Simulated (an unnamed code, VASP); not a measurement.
## YbB2 (w002) in VASP and in the unnamed code

The input INCAR:

```
SYSTEM = YbB2
  PREC = Accurate
  ENCUT = 520
  EDIFF = 1E-7
  ISMEAR = 0
  SIGMA = 0.1
  LREAL = .FALSE.
  LASPH = .TRUE.
  NELM = 100
  ALGO = Normal
  ISIF = 2
  LWAVE = .FALSE.
  LCHARG = .FALSE.
  GGA = PE
  NBANDS = 22
```

Contents of KPOINTS:

```
Automatic mesh
0
G
  6 6 6
  0 0 0
```

File POSCAR:

```
YbB2
1.0
    3.2503000000      0.0000000000      0.0000000000
   -1.6251500000      2.8148423699      0.0000000000
    0.0000000000      0.0000000000      3.7315000000
Yb B
1 2
Direct
    0.0000000000      0.0000000000      0.0000000000
    0.3333333333      0.6666666667      0.5000000000
    0.6666666667      0.3333333333      0.5000000000
```

Input for the unnamed code:

```yaml
crystal:
  lattice:
    - [3.2503, 0.0, 0.0]
    - [-1.62515, 2.8148423699, 0.0]
    - [0.0, 0.0, 3.7315]
  atoms:
    - { symbol: Yb, position: [0.0, 0.0, 0.0] }
    - { symbol: B, position: [0.3333333333, 0.6666666667, 0.5] }
    - { symbol: B, position: [0.6666666667, 0.3333333333, 0.5] }
basis:
  ecutwfc: 420
kpoints:
  mp_grid: { grid: [6, 6, 6] }
hamiltonian:
  xc: pbe
  pseudopotentials: { kind: paw }
scf:
  occupations: { method: gaussian, width: 0.1 }
output:
  forces: true
  stress: true
  eigenvalues: true
```

Alike in both runs: task single point; functional PBE; k mesh 6 × 6 × 6; occupations gaussian, width 0.1 eV; no spin polarisation.

|  | VASP | unnamed code |
| --- | --- | --- |
| version | VASP 6.6.1 | unnamed code |
| potentials or method | VASP PAW PBE potentials, release 64 (Yb, B) | scalar-relativistic, plane waves, PAW |
| plane-wave cutoff (eV) | 520 | 420 |
| valence electrons in the cell | 30 | 30 |

The unnamed code gave:

| Property | Result |
| --- | --- |
| gap on the k mesh at the Fermi level (eV) | none |
| pressure (GPa) | 2.3 |
| largest component of the traceless stress (GPa) | 5.23 |

Task: Which values does VASP return?

Result: gap on the k mesh at the Fermi level (eV): none; pressure (GPa): 2.7; largest component of the traceless stress (GPa): 5.34.

A gap of «none» marks a metal or a gap that the smearing closes. The functional is the same, so the differences come from potentials, cutoffs and numerics.

Caveats: the k mesh is coarse (spacing up to 0.37 Å⁻¹), so the values aren't converged; without U or exact exchange the f levels are misplaced, which can close gaps and shift moments and volumes. The runs have no spin-orbit coupling, so splittings on Yb are missing. Spin polarisation is off, so any magnetic state and its effect on volume and gap are missing.

Time and hardware:

- unnamed code: 2.3 s of wall time on 1 thread of an Arm Neoverse N1, started by `dft run input.yaml --threads 1 --pin off --max-ram 3072MiB --backend cpu --events-out ev --progress --plain --runs-dir out`.

Each time is that of a single run on a host shared with other jobs, which can slow it. A run may also have computed things that aren't shown. The unnamed code was a development build.
